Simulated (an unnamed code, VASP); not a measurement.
# NdI2: VASP beside the unnamed code, part 2 of 2

Aim: how closely do two programs agree when they are given the same cell, functional and k mesh?  The structure shown is the end of the VASP relaxation below.

VASP 6.6.1 and the unnamed code.

So far: Set-up; VASP: relaxation, LDA, DFT+U.

In doubt: a part-filled 4f shell, where there is one, can sit in one of many states, so energies may not be the lowest and differences between runs may mislead; derivatives with an open 4f shell can jump between states, which bears on forces and vibrations.

**3. The unnamed code: single point, LDA, DFT+U**

Level of this step: the unnamed code beside VASP: Kohn-Sham DFT, plane waves, LDA, DFT+U (unnamed code).

The unnamed code runs on its default PAW (the set named soft_2) files.

The same cell, functional (in two slightly different forms), mesh and smearing now go to the unnamed code, which takes its cutoff from its data sets.

input.yaml reads:

```yaml
crystal:
  lattice:
    - [3.88467995, 0.0, 0.0]
    - [0.0, 3.88467995, 0.0]
    - [0.0, 0.0, 18.77662122]
  atoms:
    - { symbol: I, position: [0.0, 0.0, 0.59650613] }
    - { symbol: I, position: [0.0, 0.0, 0.40349387] }
    - { symbol: Nd, position: [0.5, 0.5, 0.5], spin: 3.0 }
hamiltonian:
  xc: lda
  pseudopotentials: { kind: paw }
  hubbard: { sites: [{ species: Nd, l: f, u_eff: 6.0 }] }
magnetization:
  spin_polarized: true
kpoints:
  mp_grid: { grid: [6, 6, 1] }
scf:
  occupations: { method: gaussian, width: 0.05 }
  n_extra_bands: 7
efield:
  axis: 3
  dipole_correction: true
  ramp_width: 0.04
output:
  forces: true
  eigenvalues: true
  write_density: true
  write_potential: true
  elf: true
  volumetric_format: npy
```

Command:

```
dft run input.yaml --threads 2 --pin off --max-ram 4608MiB --backend cpu --events-out ev --progress --plain --runs-dir out
```

Numbers of over 12 decimals in the logs are rounded to 6 here.

What it wrote:

```text
I: projections on atomic orbitals take those of the free atom [Kr] 4d10 5s2 5p5, of charge +0.00 (hamiltonian.pseudopotentials.projection_atoms); the dataset's partial waves leave at most 9.4e-6 of an orbital's norm unspanned inside its sphere
Nd: projections on atomic orbitals take those of the free atom [Kr 4d10] 4f4 5s2 5p6 5d0 6s2, of charge +0.00 (hamiltonian.pseudopotentials.projection_atoms); the dataset's partial waves leave at most 1.1e-3 of an orbital's norm unspanned inside its sphere
scf.n_extra_bands = 7 over 24 filled bands (N_el = 48.0): the run solves 31 bands
Engine: dft, aarch64-unknown-linux-gnu
Pseudopotentials: kind: paw
Pseudopotential: I, paw, valence charge 17, recommended cutoff 420 eV (normal), I.paw
Pseudopotential: Nd, paw, valence charge 14, recommended cutoff 420 eV (normal), Nd.paw
Functional definition: SPW92
  exchange = slater_x
  correlation = pw_c
Crystal: 3 atoms, lattice volume = 283.353 Å³
Basis set: ecut = 420 eV, 5607 PW (Γ)
Bands: 37, of which v1, the nominal top of the filled ones, is band 24 counted from 1 (23 counted from 0)
Symmetry: 8 space group operations
k-points: 10 of 36
Non-local potential: I, projectors of the file, l = 0: 2, l = 1: 2, l = 2: 2, l = 3: 2
Non-local potential: Nd, projectors of the file, l = 0: 3, l = 1: 2, l = 2: 2, l = 3: 3
PAW form: soft (Blöchl's): semilocal exchange-correlation on the pseudo side does not see the compensation charge
PAW frozen core: I, regenerated for the run's functional, and the local potential with it (the file was generated under x = pbe(κ = 0.804, μ = 0.219515), c = pbe(β = 0.066725))
PAW frozen core: Nd, regenerated for the run's functional, and the local potential with it (the file was generated under x = pbe(κ = 0.804, μ = 0.219515), c = pbe(β = 0.066725))
PAW one-centre angular grid: I, 590 points (default); XC on 64 Gauss nodes
PAW one-centre angular grid: Nd, 590 points (default); XC on 64 Gauss nodes
Initial density: superposition of atomic densities (neutral atoms: chi_scale 0, normalization atom)
Initial wavefunctions: pseudopotential atomic-orbital guess
Functional: x = slater, c = lda
SCF iter   1: F=—  HF=-21858.123272 eV  |F-HF|=—  |Δ(HF+E_count)|=         —  Δρ=1.84e-2 (↑1.61e-2 ↓1.84e-2)  dr2=1.28e0  dr2_m=6.91e-1  M=3.307 μB ∫|m|=3.330 μB  β_m=1.20  ethr=3.10e-3  p=0.000 e·Å  D=4.14e-14 V/Å  ΔV_dip=-0.00 eV  dr2_dipole=7.44e-10  V_vac-E_F(+/−)=5.41/5.41 eV  ⟨swp⟩=9.5  Hψ=4157  notcnv=0  defer=5
efield: sawtooth ramp at fractional position 0.9800 (placed from the atoms, in the widest stretch of the axis that holds none; the zero of the levels goes with the place), width 0.0400; the density the first Hamiltonian is built on has a dipole p = 0.000 e·Å; the dipole correction subtracts the counter field D = 4.14e-14 V/Å, which shifts the + side's vacuum level by -0.00 eV against the − side's; the planar-averaged density in the ramp window peaks in size at 1.3e-5 e/Å³
preconditioner: auto → Resta (q_TF=auto, 2.029 Å⁻¹)  ε∞=2.2  [insulator: Δε(μ)=0.152 eV  Ē_g=8.882 eV  σ=0.050 eV  W_gap=0.94  n_scr=40 (ndim 8)  ℏωp=9.9 eV  f_vac=0.612  D(μ)=0.71/eV (n_scr^D=4)  ε∞_Penn≈2.2  vacuum switching on, ρ_ref=5.7e-3 e/Å³]
spin=Collinear: Resta preconditioning applied to the charge; magnetization (m = ρ↑ − ρ↓) channel mixes plain (no charge-response kernel on spin).
SCF iter   2: F=—  HF=-21858.198753 eV  |F-HF|=—  |Δ(HF+E_count)|=   7.55e-2  Δρ=5.14e-3 (↑5.14e-3 ↓3.93e-3)  dr2=2.94e-1  dr2_m=2.40e-2  M=3.486 μB ∫|m|=3.524 μB  β_m=1.20  ethr=2.67e-3  p=-0.000 e·Å  D=-3.83e-6 V/Å  ΔV_dip=0.00 eV  dr2_dipole=1.39e-9  V_vac-E_F(+/−)=4.75/4.75 eV  ⟨swp⟩=3.0  Hψ=1365  notcnv=0  κ⁻¹=1.0e0(r=1)
preconditioner: auto → none  [metal: Δε(μ)=0.020 eV  Ē_g=8.894 eV  σ=0.050 eV  W_gap=0.22  n_scr=40 (ndim 8)  ℏωp=9.9 eV  f_vac=0.612  D(μ)=3.64/eV (n_scr^D=8)]
density mixer auto → broyden: no gap read (density of states about μ 0.43 of a free-electron gas's, 40 screened modes)
SCF iter   3: F=—  HF=-21858.172939 eV  |F-HF|=—  |Δ(HF+E_count)|=   2.58e-2  Δρ=2.55e-3 (↑1.75e-3 ↓2.55e-3)  dr2=4.44e-2  dr2_m=3.48e-3  M=3.500 μB ∫|m|=3.563 μB  β_m=1.20  ethr=6.12e-4  p=0.000 e·Å  D=1.07e-5 V/Å  ΔV_dip=-0.00 eV  dr2_dipole=3.25e-9  V_vac-E_F(+/−)=4.17/4.17 eV  ⟨swp⟩=3.9  Hψ=1335  notcnv=0  κ⁻¹=1.9e-1(r=2)
SCF iter   4: F=—  HF=-21858.196036 eV  |F-HF|=—  |Δ(HF+E_count)|=   2.31e-2  Δρ=1.14e-3 (↑1.11e-3 ↓1.14e-3)  dr2=1.22e-2  dr2_m=7.11e-4  M=3.500 μB ∫|m|=3.579 μB  β_m=1.20  ethr=9.25e-5  p=-0.000 e·Å  D=-7.90e-6 V/Å  ΔV_dip=0.00 eV  dr2_dipole=1.86e-9  V_vac-E_F(+/−)=4.21/4.21 eV  ⟨swp⟩=3.1  Hψ=1340  notcnv=0  κ⁻¹=1.9e-2(r=3)
SCF iter   5: F=—  HF=-21858.196277 eV  |F-HF|=—  |Δ(HF+E_count)|=   2.40e-4  Δρ=5.87e-4 (↑5.32e-4 ↓5.87e-4)  dr2=2.92e-3  dr2_m=3.24e-5  M=3.500 μB ∫|m|=3.581 μB  β_m=1.20  ethr=2.54e-5  p=0.000 e·Å  D=8.33e-6 V/Å  ΔV_dip=-0.00 eV  dr2_dipole=2.41e-9  V_vac-E_F(+/−)=4.13/4.13 eV  ⟨swp⟩=2.6  Hψ=1164  notcnv=0  κ⁻¹=2.2e-3(r=4)
[...]
iter 64 met the thresholds in force, and the SCF goes on: an eigenvalue changes by 1.42 meV, over its tolerance of 1.00 meV (output.eigenvalues, Limitations)
SCF iter  64: F=-21858.666025 eV  HF=-21858.666025 eV  |F-HF|=8.24e-9  |Δ(HF+E_count)|=   1.22e-8  Δρ=5.43e-7 (↑5.43e-7 ↓1.22e-7)  dr2=5.22e-10  dr2_m=1.90e-10  M=4.000 μB ∫|m|=4.128 μB  β_m=1.00  ethr=1.67e-12  p=0.000 e·Å  D=6.24e-11 V/Å  ΔV_dip=-0.00 eV  dr2_dipole=3.69e-19  V_vac-E_F(+/−)=5.10/5.10 eV  ⟨swp⟩=6.7  Hψ=7559  notcnv=0  κ⁻¹=4.9e-2(r=3)
iter 65 met the thresholds in force, and the SCF goes on: an eigenvalue changes by 2.03 meV, over its tolerance of 1.00 meV (output.eigenvalues, Limitations)
SCF iter  65: F=-21858.666025 eV  HF=-21858.666025 eV  |F-HF|=8.09e-9  |Δ(HF+E_count)|=   1.44e-8  Δρ=5.55e-7 (↑5.55e-7 ↓8.17e-8)  dr2=4.27e-10  dr2_m=2.01e-10  M=4.000 μB ∫|m|=4.128 μB  β_m=1.00  ethr=1.09e-12  p=-0.000 e·Å  D=-7.40e-11 V/Å  ΔV_dip=0.00 eV  dr2_dipole=3.23e-18  V_vac-E_F(+/−)=5.10/5.10 eV  ⟨swp⟩=6.3  Hψ=7396  notcnv=0  κ⁻¹=1.5e-2(r=4)
iter 66 met the thresholds in force, and the SCF goes on: an eigenvalue changes by 2.13 meV, over its tolerance of 1.00 meV (output.eigenvalues, Limitations)
SCF iter  66: F=-21858.666025 eV  HF=-21858.666025 eV  |F-HF|=7.51e-9  |Δ(HF+E_count)|=   3.00e-8  Δρ=5.92e-7 (↑5.92e-7 ↓8.25e-8)  dr2=5.91e-10  dr2_m=2.25e-10  M=4.000 μB ∫|m|=4.128 μB  β_m=1.00  ethr=1.00e-12  p=-0.000 e·Å  D=-1.88e-9 V/Å  ΔV_dip=0.00 eV  dr2_dipole=1.16e-16  V_vac-E_F(+/−)=5.10/5.10 eV  ⟨swp⟩=6.1  Hψ=7123  notcnv=0  κ⁻¹=7.8e-3(r=5)
iter 67 met the thresholds in force, and the SCF goes on: an eigenvalue changes by 2.10 meV, over its tolerance of 1.00 meV (output.eigenvalues, Limitations)
SCF iter  67: F=-21858.666025 eV  HF=-21858.666025 eV  |F-HF|=6.79e-9  |Δ(HF+E_count)|=   5.70e-8  Δρ=5.81e-7 (↑5.81e-7 ↓8.14e-8)  dr2=5.90e-10  dr2_m=2.13e-10  M=4.000 μB ∫|m|=4.128 μB  β_m=1.00  ethr=1.00e-12  p=0.000 e·Å  D=9.21e-9 V/Å  ΔV_dip=-0.00 eV  dr2_dipole=2.09e-15  V_vac-E_F(+/−)=5.10/5.10 eV  ⟨swp⟩=5.9  Hψ=7696  notcnv=0  κ⁻¹=5.5e-3(r=6)
SCF iter  68: F=-21858.666026 eV  HF=-21858.666026 eV  |F-HF|=6.00e-9  |Δ(HF+E_count)|=   1.59e-7  Δρ=4.49e-7 (↑4.49e-7 ↓1.16e-7)  dr2=2.06e-10  dr2_m=1.28e-10  M=4.000 μB ∫|m|=4.128 μB  ethr=1.00e-12  p=-0.000 e·Å  D=-7.96e-8 V/Å  ΔV_dip=0.00 eV  dr2_dipole=1.61e-13  V_vac-E_F(+/−)=5.10/5.10 eV  ⟨swp⟩=6.4  Hψ=8147  notcnv=0
SCF 1 converged in 68 iterations: F = -21858.666026 eV  dr2 = 2.06e-10
  greatest PAW one-centre occupation: 1.000 electrons in one spin orbital (limit 2), on the I atom at site 0 (counted from 0), in its partial waves of l = 2
WARN: The output density's exchange-correlation potential varies sharply where the density is thin. Do not read a vacuum level from v_tot or v_xc, or from such a field of the output density. On a cell that repeats whose density bears no net charge and no dipole along the vacuum's axis use v_es (v_loc + v_h of the components); under efield.dipole_correction with no amplitude use v_es + v_field, which holds any externa [...]
this state was not tested for a lower state beside it, because the mixer in use, unlike msr1, does not test its closes by its own steps (another_mixer; see scf.mixing.algorithm and scf.lower_state_search)
SCF converged after 121 iterations (53 of them in the search for the orbital order of the open f shells)
an eigenvalue changed by more than its tolerance at an iteration that met the thresholds in force, so the SCF went on 8 times, its first undamped step at iteration 61 of the SCF that gives the result: the last check found none over its tolerance
Magnetization: 4.0000 μB (26.0000 up, 22.0000 down)
Absolute magnetization: 4.1269 μB (∫|ρ↑−ρ↓|, with the PAW one-centre terms)
Spin contamination: 0.0081 ħ² per cell (⟨S²⟩ above its minimum at these occupations)
Per-site moments (μB) at R_I (Å): [(-0.022587, 1.357428), (-0.022587, 1.357428), (3.862825, 1.357428)]
Free energy (F): -21858.666026 eV
Harris-Foulkes:  -21858.666026 eV  (|F-HF|=6.00e-9)
Internal energy: -21858.665811 eV  (E = F + TS)
E sigma→0 (E₀):  -21858.665918 eV
Entropy (-TS):   -0.000215 eV (-0.072 meV/atom)
Fermi energy:    0.103255 eV
Dipole field:    D = 0.000000 V/Å  (p = 0.000001 e·Å, saw-weighted, corrected)
Work function:   Φ+ = 5.1009 eV   Φ− = 5.1009 eV
Levels:          The Fermi level and band energies are counted from a zero that moves with the ramp; work functions are not
--- Per-component energies (eV) ---
  E_band       = -1151.719717
  E_kinetic    = 729.516913
  E_local      = -25745.452489  (includes V_loc(G=0)·N_el)
  E_nonlocal   = -89.874266
  E_hartree    = 12672.729709
  E_xc         = -470.634225
  E_vxc        = -491.094515  (∫ρ·V_xc dr)
  E_hubbard    = 0.342701  (on-site DFT+U / exact-exchange correction)
  E_vhub       = -11.229578  (the Hubbard potential's part of the band-sum identity)
  E_paw        = -14954.273616  (= ΣΔE_a)
  E_vpaw       = -889.044625  (= ΣTr[D̂ρ^β])
  E_aug_tail   = 0.000127  (compensation charges beyond the density's cutoff)
  E_efield     = 0.000000  (sawtooth field / dipole correction)
  E_vefield    = 0.000000  (∫n·V_field dr)
  E_ewald      = 5996.705496
  E_core_change = 2.273840  (= ΣΔE_core)
  E_smearing   = -0.000215  (= −TS)
  E_closure    = 0.000000  (closes the sum)
  Σ components = -21858.666026   (vs F -21858.666026, Δ=0.00e0)
--- Forces (eV/Å), atoms counted from 1 ---
  atom   1  I     -0.03060957    -0.02857271     0.40478062
  atom   2  I      0.03060957     0.02857273    -0.40478120
  atom   3  Nd     0.00000002    -0.00000006     0.00000035
  max |Σ_I F_I| component: 2.28e-7 eV/Å
--- Band table (eV; the first three rows and the last of 40) ---
  k-point 0 ↑: bands = [... 20 lower, -1.7879, -1.7535, -0.5530, -0.5501, -0.1645, 0.0446, 0.1607, 2.2768, ... 3 higher]
  k-point 1 ↑: bands = [... 20 lower, -1.7889, -1.6871, -0.5502, -0.5023, -0.3423, -0.0158, 0.8160, 2.6861, ... 3 higher]
  k-point 2 ↑: bands = [... 20 lower, -1.8660, -1.4047, -0.4999, -0.4494, -0.3620, -0.0739, 1.1287, 3.3197, ... 3 higher]
  k-point 19 ↓: bands = [... 20 lower, -3.4130, -1.2136, 2.1848, 4.6032, 4.7543, 4.7549, 5.4193, 5.6195, ... 3 higher]
Occupation matrices written to <dir>
```

Wall time 4.8 min (2 threads of Arm Neoverse V2, shared host); peak memory 0.79 GiB.

**4. Side by side**

Known differences besides the PAW data sets themselves: U acts on the PAW sphere in VASP and on atomic orbitals in the unnamed code, so only states and trends compare; the two LDA forms differ slightly; the data sets hold 48 valence electrons in the unnamed code (default PAW (the set named soft_2) files) and 28 in VASP; the cutoff is 420 eV in the unnamed code and 340 eV in VASP (PREC = Normal); the unnamed code makes its cores anew for this functional, VASP keeps those of its PBE data sets; site moments are counted in spheres of each program's own size. Total energies have different zeros and are not compared.

The two programs side by side:

```csv
quantity,unnamed code,VASP,difference
gap on the k mesh (eV),0.116,0.000,+0.116
total moment (μB),4.00,3.61,+0.39
moment on Nd3 (μB),3.86,3.16,+0.70
```

At this near-relaxed geometry the largest component of a force difference is 404 meV/Å. On this mesh VASP finds no gap and the other program does. By their total or site moments the two runs ended in different magnetic states; the other differences may follow from that, so they don't measure the programs' precision.

**5. Looking for the cause**

The difference is large enough to ask for its cause, so further runs change the set-up of one program at a time, as the table lists.

```csv
run,difference in moment on Nd3 (μB)
as above,0.70
"a start from the moments at which VASP ended, with the unnamed code's search for lower states switched off",0.68
"cores kept as stored, as VASP does, whose cores stay as stored",0.70
```

Wall times of the further runs, in the table's order: the unnamed code 20 s and the unnamed code 3.6 min, on 2 threads of Arm Neoverse V2, shared host.

**6. What came out**

- difference in moment on Nd3 (single point, LDA, DFT+U): 0.70 μB

The difference in moment on Nd3 is 0.70 μB (single point, LDA, DFT+U). The runs ended with unlike moments, so this pair says little about numerical agreement. For single point, LDA, DFT+U: no further run halves the difference in moment on Nd3; only the unnamed code's side was varied. In the unnamed code the state reached from VASP's moments (total 4.00 μB) lies 93 meV/atom above the first one. How closely two codes agree says nothing of how well the functional describes the real material.

[Lines on the potential files, build, host, timing and source positions are cut from VASP's logs without a mark.]

[Logs are printed without paths, hosts, clocks, repeated set-up lines and the standing remarks that a program may print on its own settings, such as how far it seeks lower states.]

[Hosts, paths, dates, database ids (printed as entryN), source tags and the programs' standing remarks are cut or masked in the printed files.]
